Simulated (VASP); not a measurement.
Input of a VASP 6.6.1 run:

File INCAR:

```
ALGO     = Fast           # electronic algorithm
ANDERSEN_PROB= 0.0          
EDIFF    = 1E-5           # SCF threshold, eV
ENCUT    = 420            # plane-wave cutoff, eV
GGA      = PS             # functional
IBRION   = 0              # ionic algorithm
ISIF     = 2              # what is computed and relaxed
ISMEAR   = 1              # smearing method
ISYM     = 0            
IVDW     = 13             # dispersion correction
LASPH    = T              # aspherical terms in the spheres
LCHARG   = F              # write CHGCAR
LREAL    = Auto         
LWAVE    = F              # write WAVECAR
MDALGO   = 1            
NELM     = 80             # most SCF steps
NELMIN   = 4            
NSW      = 30             # ionic steps
POTIM    = 3              # step
PREC     = Normal         # precision mode
RANDOM_SEED= 138224 0 0   
SIGMA    = 0.1            # smearing width, eV
TEBEG    = 1500         
TEEND    = 1500
```

Contents of KPOINTS:

```
k-points
0
Gamma
  2 2 2
```

Contents of POSCAR:

```
MgCd3
6.1696
    0.999881029564      0.015099682313     -0.000861482106
   -0.486863816131      0.868437175830     -0.008708019969
   -0.000697289938     -0.008540424015      0.825610250259
Cd Mg
6 2
Direct
    0.6659999999      0.8330000000      0.7500000000
    0.8330000000      0.1670000001      0.2500000000
    0.1670000001      0.3340000001      0.7500000000
    0.3340000001      0.1670000001      0.2500000000
    0.1670000001      0.8330000000      0.7500000000
    0.8330000000      0.6659999999      0.2500000000
    0.6666666667      0.3333333333      0.7500000000
    0.3333333333      0.6666666667      0.2500000000
```

Potentials or basis: VASP PAW PBE potentials, release 64 (Cd, Mg).

Launch:

```sh
$ cat potpaw_PBE.64/Cd/POTCAR potpaw_PBE.64/Mg/POTCAR > POTCAR
$ mpirun -np 1 vasp_std > vasp.out
```

**Question.** What does it give for the dispersion energy per atom?

**Answer.** -0.188 eV.

The path:
| step | potential energy change (eV) | largest force (eV/Å) | pressure (GPa) | volume (Å³) | temperature (K) |
| --- | --- | --- | --- | --- | --- |
| 1 | 0.0000 | 0.1283 | -3.11 | 169.76 | 1501 |
| 2 | 0.0040 | 0.1667 | -3.05 | 169.76 | 1496 |
| 3 | 0.0181 | 0.2247 | -2.95 | 169.76 | 1480 |
| 4 | 0.0422 | 0.3332 | -2.79 | 169.76 | 1454 |
| 5 | 0.0767 | 0.4674 | -2.65 | 169.76 | 1415 |
| 6 | 0.0524 | 0.5512 | -2.26 | 169.76 | 1368 |
| 7 | 0.1073 | 0.7573 | -2.32 | 169.76 | 1309 |
| 8 | 0.1714 | 0.9079 | -2.07 | 169.76 | 1238 |
| 9 | 0.2424 | 1.0591 | -1.80 | 169.76 | 1160 |
| 10 | 0.3178 | 1.1966 | -1.53 | 169.76 | 1077 |
| 11 | 0.3949 | 1.3326 | -1.25 | 169.76 | 992 |
| 12 | 0.4703 | 1.4460 | -1.01 | 169.76 | 909 |
| 13 | 0.5401 | 1.5382 | -0.75 | 169.76 | 832 |
| 14 | 0.6007 | 1.6046 | -0.54 | 169.76 | 765 |
| 15 | 0.6497 | 1.6388 | -0.35 | 169.76 | 711 |
| 16 | 0.6857 | 1.6411 | -0.21 | 169.76 | 672 |
| 17 | 0.7083 | 1.6133 | -0.08 | 169.76 | 647 |
| 18 | 0.7180 | 1.5583 | -0.01 | 169.76 | 636 |
| 19 | 0.7167 | 1.4738 | 0.09 | 169.76 | 637 |
| 20 | 0.7059 | 1.3992 | 0.17 | 169.76 | 649 |
| 21 | 0.6878 | 1.3833 | 0.24 | 169.76 | 669 |
| 22 | 0.6651 | 1.3516 | 0.33 | 169.76 | 694 |
| 23 | 0.6411 | 1.3156 | 0.39 | 169.76 | 720 |
| 24 | 0.6179 | 1.2873 | 0.44 | 169.76 | 746 |
| 25 | 0.5976 | 1.2708 | 0.46 | 169.76 | 768 |
| 26 | 0.5811 | 1.2394 | 0.53 | 169.76 | 787 |
| 27 | 0.5692 | 1.2165 | 0.63 | 169.76 | 800 |
| 28 | 0.5616 | 1.1930 | 0.94 | 169.76 | 808 |
| 29 | 0.5576 | 1.1889 | 1.88 | 169.76 | 813 |
| 30 | 0.5556 | 1.3015 | 5.21 | 169.76 | 816 |

Caveat: the k mesh is coarse (spacing up to 0.62 Å⁻¹), so the values aren't converged; the PAW data sets were made with another functional, which shifts forces and pressure a little.

Timing: the PBEsol+D4 dynamics run behind this (8 atoms in its input) needed 2.8 min (wall time) on one MPI rank of Intel Xeon 6975P-C (Granite Rapids). The host was shared with other jobs, which can slow a run.
